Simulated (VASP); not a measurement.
# GdMg (Pm-3m) in VASP: a series of runs

Runs on GdMg. Level: LDA+U. Tasks: single point.

Everything below comes from runs of VASP 6.6.1. Logs are shortened: lines on timing, memory, paths and dates and some standing lists are left out, and cuts for length are marked.

## 1. The cell of the first run

The structure is cubic, space group Pm-3m (No. 221). Conventional cell: a = 3.671 Å, b = 3.671 Å, c = 3.671 Å, α = 90.00°, β = 90.00°, γ = 90.00°. Gd (site symmetry m-3m) has 8 Mg at 3.18 Å and 6 Gd at 3.67 Å within 4.2 Å. Within 4.2 Å of Mg (site symmetry m-3m) lie 8 Gd at 3.18 Å and 6 Mg at 3.67 Å.

## 2. Single point, LDA+U, collinear spin, ferromagnetic start

The input, INCAR:

```
PREC = Accurate
ENCUT = 520
EDIFF = 1E-7
ISMEAR = -1
SIGMA = 0.1
LREAL = False
LASPH = True
NELM = 150
ALGO = Normal
ISIF = 2
LWAVE = False
LCHARG = False
ISPIN = 2
MAGMOM = 7.99 0.05
LORBIT = 11
LMAXMIX = 6
LDAU = True
LDAUTYPE = 2
LDAUL = 3 -1
LDAUU = 6 0
LDAUJ = 0 0
LDAUPRINT = 1
GGA = CA
NBANDS = 21
```

The input, KPOINTS:

```
Automatic mesh
0
Gamma
  10 10 10
```

The input, POSCAR:

```
GdMg
1.0
    3.6710400000      0.0000000000      0.0000000000
    0.0000000000      3.6710400000      0.0000000000
    0.0000000000      0.0000000000      3.6710400000
Gd Mg
1 1
Direct
    0.0000000000      0.0000000000      0.0000000000
    0.5000000000      0.5000000000      0.5000000000
```

Potentials or basis: VASP PAW PBE potentials, release 64 (Gd, Mg).

The run is started by

```
> cat potpaw_PBE.64/Gd/POTCAR potpaw_PBE.64/Mg/POTCAR > POTCAR
> mpirun -np 1 vasp_std > vasp.out
```

OUTCAR:

```text
PREC = Accurate
   ENCUT = 520
   EDIFF = 1E-7
   ISMEAR = -1
   LREAL = False
   LASPH = True
   NELM = 150
   ISIF = 2
   ISPIN = 2
   LORBIT = 11
   GGA = CA

 ion  position               nearest neighbor table
   1  0.000  0.000  0.000-   2 3.18   2 3.18   2 3.18   2 3.18   2 3.18   2 3.18   2 3.18   2 3.18

   2  0.500  0.500  0.500-   1 3.18   1 3.18   1 3.18   1 3.18   1 3.18   1 3.18   1 3.18   1 3.18

  LATTYP: Found a simple cubic cell.
 ALAT       =     3.6710400000

  Lattice vectors:

 A1 = (   3.6710400000,   0.0000000000,   0.0000000000)
 A2 = (   0.0000000000,   3.6710400000,   0.0000000000)
 A3 = (   0.0000000000,   0.0000000000,   3.6710400000)

Analysis of symmetry for initial positions (statically):
=====================================================================
 Subroutine PRICEL returns:
 Original cell was already a primitive cell.

 Routine SETGRP: Setting up the symmetry group for a
 simple cubic supercell.

 Subroutine GETGRP returns: Found 48 space group operations
 (whereof 48 operations were pure point group operations)
 out of a pool of 48 trial point group operations.

The static configuration has the point symmetry O_h .

Analysis of symmetry for dynamics (positions and initial velocities):
=====================================================================
 Subroutine PRICEL returns:
 Original cell was already a primitive cell.

 Routine SETGRP: Setting up the symmetry group for a
 simple cubic supercell.

 Subroutine GETGRP returns: Found 48 space group operations
 (whereof 48 operations were pure point group operations)
 out of a pool of 48 trial point group operations.

The dynamic configuration has the point symmetry O_h .

Analysis of structural, dynamic, and magnetic symmetry:
=====================================================================
 Subroutine PRICEL returns:
 Original cell was already a primitive cell.

 Routine SETGRP: Setting up the symmetry group for a
 simple cubic supercell.

 Subroutine GETGRP returns: Found 48 space group operations
 (whereof 48 operations were pure point group operations)
 out of a pool of 48 trial point group operations.

The overall configuration has the point symmetry O_h .

 Subroutine INISYM returns: Found 48 space group operations
 (whereof 48 operations are pure point group operations),
 and found     1 'primitive' translations

----------------------------------------------------------------------------------------

                                     Primitive cell

  volume of cell :      49.4729

  direct lattice vectors                    reciprocal lattice vectors
     3.671040000  0.000000000  0.000000000     0.272402371  0.000000000  0.000000000
     0.000000000  3.671040000  0.000000000     0.000000000  0.272402371  0.000000000
     0.000000000  0.000000000  3.671040000     0.000000000  0.000000000  0.272402371

  length of vectors
     3.671040000  3.671040000  3.671040000     0.272402371  0.272402371  0.272402371

  position of ions in fractional coordinates (direct lattice)
     0.000000000  0.000000000  0.000000000
     0.500000000  0.500000000  0.500000000

  ion indices of the primitive-cell ions
   primitive index   ion index
                 1           1
                 2           2

----------------------------------------------------------------------------------------

 KPOINTS: Automatic mesh

Automatic generation of k-mesh.
[... 58 lines left out ...]
   ISTART =      0    job   : 0-new  1-cont  2-samecut
   ICHARG =      2    charge: 1-file 2-atom 10-const
   ISPIN  =      2    spin polarized calculation?
   LNONCOLLINEAR =      F non collinear calculations
   LSORBIT =      F    spin-orbit coupling
   LASPH  =      T    aspherical Exc in radial PAW
   ENCUT  =  520.0 eV  38.22 Ry    6.18 a.u.   6.83  6.83  6.83*2*pi/ulx,y,z
   NELM   =    150;   NELMIN=  2; NELMDL= -5     # of ELM steps
   EDIFF  = 0.1E-06   stopping-criterion for ELM
   LREAL  =      F    real-space projection
   EDIFFG = 0.1E-05   stopping-criterion for IOM
   NSW    =      0    number of steps for IOM
   IBRION =     -1    ionic relax: 0-MD 1-quasi-New 2-CG
   NFREE  =      0    steps in history (QN), initial steepest desc. (CG)
   ISIF   =      2    stress and relaxation
   ISYM   =      2    0-nonsym 1-usesym 2-fastsym
   POTIM  = 0.5000    time-step for ionic-motion
   TEBEG  =    0.0;   TEEND  =   0.0 temperature during run
   PSTRESS=    0.0 pullay stress
   NELECT =      20.0000    total number of electrons
   NUPDOWN=      -1.0000    fix difference up-down
   EMIN   =  10.00;   EMAX   =-10.00  energy-range for DOS
   EFERMI =   0.00;   METHOD = LEGACY
   ISMEAR =    -1;   SIGMA  =   0.10  broadening in eV -4-tet -1-fermi 0-gaus
   EFERMI_NEDOS =   21; number of points for ismear=-14 and -15
   IALGO  =     38    algorithm
   IMIX   =      4    mixing-type and parameters
     AMIX     =   0.40;   BMIX     =  1.00
     AMIX_MAG =   1.60;   BMIX_MAG =  1.00
  volume/ion in A,a.u.               =      24.74       166.93
  Fermi-wavevector in a.u.,A,eV,Ry     =   1.210493  2.287501 19.936535  1.465294
  Thomas-Fermi vector in A             =   2.346038
   LORBIT       =     11    0 simple, 1 ext, 2 COOP (PROOUT), +10 PAW based schemes
 LDA+U is selected, type is set to LDAUTYPE =  2
   angular momentum for each species LDAUL =     3   -1
   U (eV)           for each species LDAUU =   6.0  0.0
   J (eV)           for each species LDAUJ =   0.0  0.0
   GGA     = CA    functional components
   LHFCALC =     F    Hartree Fock is set to
   AEXX    =    0.0000 exact exchange contribution
   IVDW    =     0    specifies the selected vdW correction
   LEPSILON=     F    determine dielectric tensor
   LRPA    =     F    only Hartree local field effects (RPA)
 spin polarized calculation
  energy-cutoff  :      520.00
  volume of cell :       49.47
 maximum number of plane-waves:      1357
 NGX is ok and might be reduce to    28
   NGX = 13   NGY = 13   NGZ = 13

atom =   1  type =  1  l = 3

 onsite density matrix

spin component  1

  0.9894 -0.0000 -0.0004  0.0000  0.0000  0.0000 -0.0000
 -0.0000  0.9888 -0.0000 -0.0000  0.0000  0.0000 -0.0000
 -0.0004 -0.0000  0.9896  0.0000 -0.0000  0.0000 -0.0000
  0.0000 -0.0000  0.0000  0.9891  0.0000 -0.0000  0.0000
  0.0000  0.0000 -0.0000  0.0000  0.9896 -0.0000  0.0004
  0.0000  0.0000  0.0000 -0.0000 -0.0000  0.9900  0.0000
 -0.0000 -0.0000 -0.0000  0.0000  0.0004  0.0000  0.9894

spin component  2

  0.0014 -0.0000 -0.0008 -0.0000 -0.0000  0.0000 -0.0000
 -0.0000  0.0005 -0.0000  0.0000  0.0000 -0.0000  0.0000
 -0.0008 -0.0000  0.0018 -0.0000  0.0000 -0.0000  0.0000
 -0.0000  0.0000 -0.0000  0.0007 -0.0000  0.0000 -0.0000
 -0.0000  0.0000  0.0000 -0.0000  0.0018 -0.0000  0.0008
  0.0000 -0.0000 -0.0000  0.0000 -0.0000  0.0024 -0.0000
 -0.0000  0.0000  0.0000 -0.0000  0.0008 -0.0000  0.0014

 occupancies and eigenvectors

  o =  0.0005  v =  0.0000  0.0000  0.0000  0.0000  0.0000  0.0000  0.0000  0.0000 -1.0000  0.0000  0.0000  0.0000  0.0000 -0.0000      0.0000  0.0000  0.0000  0.0000  0.0000  0.0000  0.0000  0.0000  0.0000  0.0000  0.0000  0.0000  0.0000  0.0000
  o =  0.0007  v =  0.0000  0.0000  0.0000  0.0000  0.0000  0.0000  0.0000  0.0000  0.0000  0.0000  1.0000  0.0000 -0.0000 -0.0000      0.0000  0.0000  0.0000  0.0000  0.0000  0.0000  0.0000  0.0000  0.0000  0.0000  0.0000  0.0000  0.0000  0.0000
  o =  0.0007  v =  0.0000  0.0000  0.0000  0.0000  0.0000  0.0000  0.0000  0.7906  0.0000  0.6124 -0.0000  0.0000  0.0000 -0.0000      0.0000  0.0000  0.0000  0.0000  0.0000  0.0000  0.0000  0.0000  0.0000  0.0000  0.0000  0.0000  0.0000  0.0000
  o =  0.0007  v =  0.0000  0.0000  0.0000  0.0000  0.0000  0.0000  0.0000  0.0000 -0.0000  0.0000  0.0000 -0.6124 -0.0000  0.7906      0.0000  0.0000  0.0000  0.0000  0.0000  0.0000  0.0000  0.0000  0.0000  0.0000  0.0000  0.0000  0.0000  0.0000
  o =  0.0024  v =  0.0000  0.0000  0.0000  0.0000  0.0000  0.0000  0.0000 -0.0001  0.0000  0.0001  0.0000  0.0002  1.0000  0.0001      0.0000  0.0000  0.0000  0.0000  0.0000  0.0000  0.0000  0.0000  0.0000  0.0000  0.0000  0.0000  0.0000  0.0000
  o =  0.0024  v =  0.0000  0.0000  0.0000  0.0000  0.0000  0.0000  0.0000 -0.6124  0.0000  0.7906 -0.0000 -0.0002 -0.0001 -0.0001      0.0000  0.0000  0.0000  0.0000  0.0000  0.0000  0.0000  0.0000  0.0000  0.0000  0.0000  0.0000  0.0000  0.0000
  o =  0.0024  v =  0.0000  0.0000  0.0000  0.0000  0.0000  0.0000  0.0000 -0.0001 -0.0000  0.0002  0.0000  0.7906 -0.0002  0.6124      0.0000  0.0000  0.0000  0.0000  0.0000  0.0000  0.0000  0.0000  0.0000  0.0000  0.0000  0.0000  0.0000  0.0000
  o =  0.9888  v = -0.0000 -1.0000 -0.0000  0.0000  0.0000  0.0000  0.0000  0.0000  0.0000  0.0000  0.0000  0.0000  0.0000  0.0000      0.0000  0.0000  0.0000  0.0000  0.0000  0.0000  0.0000  0.0000  0.0000  0.0000  0.0000  0.0000  0.0000  0.0000
  o =  0.9891  v =  0.0068 -0.0000  0.0052 -0.0166  0.6123 -0.0000 -0.7904  0.0000  0.0000  0.0000  0.0000  0.0000  0.0000  0.0000      0.0000  0.0000  0.0000  0.0000  0.0000  0.0000  0.0000  0.0000  0.0000  0.0000  0.0000  0.0000  0.0000  0.0000
  o =  0.9891  v = -0.7905  0.0000 -0.6124 -0.0002  0.0052 -0.0000 -0.0068  0.0000  0.0000  0.0000  0.0000  0.0000  0.0000  0.0000      0.0000  0.0000  0.0000  0.0000  0.0000  0.0000  0.0000  0.0000  0.0000  0.0000  0.0000  0.0000  0.0000  0.0000
  o =  0.9891  v = -0.0000  0.0000 -0.0000  0.9999  0.0101  0.0000 -0.0131  0.0000  0.0000  0.0000  0.0000  0.0000  0.0000  0.0000      0.0000  0.0000  0.0000  0.0000  0.0000  0.0000  0.0000  0.0000  0.0000  0.0000  0.0000  0.0000  0.0000  0.0000
  o =  0.9900  v =  0.0000 -0.0000 -0.0000  0.0000 -0.7906  0.0063 -0.6124  0.0000  0.0000  0.0000  0.0000  0.0000  0.0000  0.0000      0.0000  0.0000  0.0000  0.0000  0.0000  0.0000  0.0000  0.0000  0.0000  0.0000  0.0000  0.0000  0.0000  0.0000
  o =  0.9900  v =  0.6124  0.0000 -0.7906  0.0000  0.0000  0.0000 -0.0000  0.0000  0.0000  0.0000  0.0000  0.0000  0.0000  0.0000      0.0000  0.0000  0.0000  0.0000  0.0000  0.0000  0.0000  0.0000  0.0000  0.0000  0.0000  0.0000  0.0000  0.0000
  o =  0.9900  v = -0.0000 -0.0000 -0.0000  0.0000 -0.0050 -1.0000 -0.0038  0.0000  0.0000  0.0000  0.0000  0.0000  0.0000  0.0000      0.0000  0.0000  0.0000  0.0000  0.0000  0.0000  0.0000  0.0000  0.0000  0.0000  0.0000  0.0000  0.0000  0.0000

 number of electron      20.0000010 magnetization       7.5342716

 Free energy of the ion-electron system (eV)
  ---------------------------------------------------
  ext. energy  EPLUGINS =         0.00000000
  ---------------------------------------------------
  free energy    TOTEN  =       -13.27070042 eV

  energy without entropy =      -13.21346113  energy(sigma->0) =      -13.24208078

 E-fermi :   3.1047     XC(G=0): -10.1263

 val. band max:        3.0860163315   @ k =   0.4000   0.1000   0.1000
 cond. band min:       3.1225224175   @ k =   0.5000   0.3000   0.1000
 fundamental gap:      0.0365060860
 Fermi energy:         3.1046722284

 spin component 1

 k-point     1 :       0.0000    0.0000    0.0000
  band No.  band energies     occupation
      1     -41.8745      1.00000
      2     -19.2662      1.00000
      3     -19.2662      1.00000
      4     -19.2662      1.00000
      5      -4.7182      1.00000
      6      -4.7182      1.00000
[... 1145 lines left out ...]
     20      11.2471      0.00000
     21      11.6764      0.00000

 [... further k-points ...]
[... 5 lines left out ...]
  --------------------------------------------------------------------------------------
  -------------------------------------------------------------------------------------
  Total        0.7070285      0.7070285      0.7070285     -0.0000000     -0.0000000      0.0000000
  in kB       22.8970830     22.8970830     22.8970830     -0.0000000     -0.0000000      0.0000000
  external PRESSURE =      22.8970830 kB  Pullay stress =       0.0000000 kB

 VOLUME and BASIS-vectors are now :
 -----------------------------------------------------------------------------
  energy-cutoff  :      520.00
  volume of cell :       49.47
      direct lattice vectors                 reciprocal lattice vectors
     3.671040000  0.000000000  0.000000000     0.272402371  0.000000000  0.000000000
     0.000000000  3.671040000  0.000000000     0.000000000  0.272402371  0.000000000
     0.000000000  0.000000000  3.671040000     0.000000000  0.000000000  0.272402371

 POSITION                                       TOTAL-FORCE (eV/Angst)
 -----------------------------------------------------------------------------------
      0.00000      0.00000      0.00000         0.000000      0.000000      0.000000
      1.83552      1.83552      1.83552         0.000000      0.000000      0.000000
 -----------------------------------------------------------------------------------
    total drift:                               -0.000000     -0.000000     -0.000000

  FREE ENERGIE OF THE ION-ELECTRON SYSTEM (eV)
  ---------------------------------------------------
  free  energy   TOTEN  =       -13.2707004233 eV

  energy  without entropy=      -13.2134611267  energy(sigma->0) =      -13.24208078

 total charge

# of ion       s       p       d       f       tot
--------------------------------------------------
    1        2.059   5.544   0.663   6.930  15.196
    2        0.253   0.152   0.014   0.000   0.420
--------------------------------------------------
tot          2.312   5.696   0.678   6.930  15.616

 magnetization (x)

# of ion       s       p       d       f       tot
--------------------------------------------------
    1        0.003  -0.049   0.182   6.911   7.047
    2       -0.009   0.010   0.002   0.000   0.003
--------------------------------------------------
tot         -0.006  -0.040   0.185   6.911   7.050
```

It took 78 s on 1 thread of Intel Xeon Platinum 8488C (Sapphire Rapids), shared host; peak memory 0.23 GiB.

What came out:

```yaml
Free_energy: -13.2707 eV
Pressure: 2.3 GPa
Net_moment: 7.53 μB per cell
Site_moments: Gd +7.05; Mg +0.00 μB
Valence_electrons_inside_the_program's_atomic_spheres: Gd 15.20; Mg 0.42
```

Levels at points of the mesh, in eV from the Fermi level:
Spin up:
| k point | band 11 | band 12 | band 13 | band 14 | band 15 | band 16 | band 17 | band 18 |
| --- | --- | --- | --- | --- | --- | --- | --- | --- |
| (0.00, 0.00, 0.00) | -7.79 | -6.08 | -0.91 | -0.91 | 3.66 | 3.66 | 3.66 | 5.20 |
| (0.50, 0.00, 0.00) | -7.77 | -3.36 | -2.65 | -0.06 | 1.25 | 1.25 | 4.03 | 5.36 |
| (0.50, 0.50, 0.00) | -7.77 | -3.14 | -0.86 | 0.29 | 0.29 | 1.87 | 1.87 | 5.33 |
| (0.50, 0.50, 0.50) | -7.79 | -1.84 | -1.84 | -1.84 | 2.13 | 4.16 | 4.16 | 4.16 |
Spin down:
```
           k point  band 4  band 5  band 6  band 7  band 8  band 9
(0.00, 0.00, 0.00)  -20.16   -5.71   -0.20   -0.20    2.83    2.83
(0.50, 0.00, 0.00)  -20.12   -2.87   -2.28    0.78    1.95    1.95
(0.50, 0.50, 0.00)  -20.08   -2.79   -0.16    0.64    0.64    2.69
(0.50, 0.50, 0.50)  -20.46   -1.38   -1.38   -1.38    1.48    2.90
```

Eigenvalues of the final occupation matrices:
| site | spin | trace | eigenvalues |
| --- | --- | --- | --- |
| site 1 f | 1 | 6.93 | 0.99 0.99 0.99 0.99 0.99 0.99 0.99 |
| site 1 f | 2 | 0.01 | 0.00 0.00 0.00 0.00 0.00 0.00 0.00 |

Caveat: the PAW data sets were made with another functional, which shifts forces and pressure a little; spin-orbit coupling is left out, which moves the levels of the heavy elements. The state reached can hang on the start; a lower one may exist.

## 3. Single point, LDA+U, collinear spin, ferromagnetic start

This run uses another cell than the first one, of 27.96 Å³/atom, 1.130 times its volume.

The input, INCAR:

```
PREC = Accurate ; ENCUT = 520
EDIFF = 1E-7 ; ISMEAR = -1
SIGMA = 0.1 ; LREAL = False
LASPH = True ; NELM = 150
ALGO = Normal ; ISIF = 2
LWAVE = False ; LCHARG = True
ISPIN = 2 ; MAGMOM = 8.04 0.05
LORBIT = 11 ; LMAXMIX = 6
LDAU = True ; LDAUTYPE = 2
LDAUL = 3 -1 ; LDAUU = 6 0
LDAUJ = 0 0 ; LDAUPRINT = 1
GGA = CA ; LELF = True
LVHAR = True ; NBANDS = 21
NELECT = 20.2
```

The input, KPOINTS:

```
regular mesh
0
Gamma
  10 10 10
```

The input, POSCAR:

```
GdMg
1.0
    3.8240000000      0.0000000000      0.0000000000
    0.0000000000      3.8240000000      0.0000000000
    0.0000000000      0.0000000000      3.8240000000
Gd Mg
1 1
Direct
    0.0000000000      0.0000000000      0.0000000000
    0.5000000000      0.5000000000      0.5000000000
```

Potentials or basis: VASP PAW PBE potentials, release 64 (Gd, Mg).

The run is started by

```
> cat potpaw_PBE.64/Gd/POTCAR potpaw_PBE.64/Mg/POTCAR > POTCAR
> mpirun -np 1 vasp_std > vasp.out
```

Wall time 81 s (1 thread of Intel Xeon Platinum 8488C (Sapphire Rapids), shared host); peak memory 0.24 GiB.

The run converged. Its results:

```
Free energy                                           : -12.7391 eV
Net moment                                            : 7.60 μB per cell
Site moments                                          : Gd +7.06; Mg +0.00 μB
Valence electrons inside the program's atomic spheres : Gd 15.17; Mg 0.40
```

Levels at points of the mesh, in eV from the Fermi level:
Spin up:
```csv
k point,band 12,band 13,band 14,band 15,band 16,band 17
"(0.00, 0.00, 0.00)",-5.92,-0.84,-0.84,3.12,3.12,3.12
"(0.50, 0.00, 0.00)",-3.34,-2.87,-0.10,1.02,1.02,3.42
"(0.50, 0.50, 0.00)",-3.02,-0.97,-0.07,-0.07,1.60,1.60
"(0.50, 0.50, 0.50)",-1.72,-1.72,-1.72,1.49,3.43,3.43
```
Spin down:
| k point | band 3 | band 4 | band 5 | band 6 | band 7 | band 8 | band 9 | band 10 |
| --- | --- | --- | --- | --- | --- | --- | --- | --- |
| (0.00, 0.00, 0.00) | -20.52 | -20.52 | -5.56 | -0.12 | -0.12 | 2.50 | 2.50 | 2.50 |
| (0.50, 0.00, 0.00) | -20.49 | -20.49 | -2.87 | -2.54 | 0.74 | 1.71 | 1.71 | 2.35 |
| (0.50, 0.50, 0.00) | -20.76 | -20.46 | -2.68 | -0.28 | 0.28 | 0.28 | 2.42 | 2.42 |
| (0.50, 0.50, 0.50) | -20.72 | -20.72 | -1.27 | -1.27 | -1.27 | 1.07 | 2.56 | 2.56 |

Eigenvalues of the final occupation matrices:
```csv
site,spin,trace,eigenvalues
site 1 f,1,6.93,0.99 0.99 0.99 0.99 0.99 0.99 0.99
site 1 f,2,0.01,0.00 0.00 0.00 0.00 0.00 0.00 0.00
```

Caveat: the cell carries a net charge on a neutralising background, which shifts energy and pressure; the cell is charged against a uniform background, so pressure and absolute levels hang on convention; the PAW data sets were made with another functional, which shifts forces and pressure a little; spin-orbit coupling is left out, which moves the levels of the heavy elements.
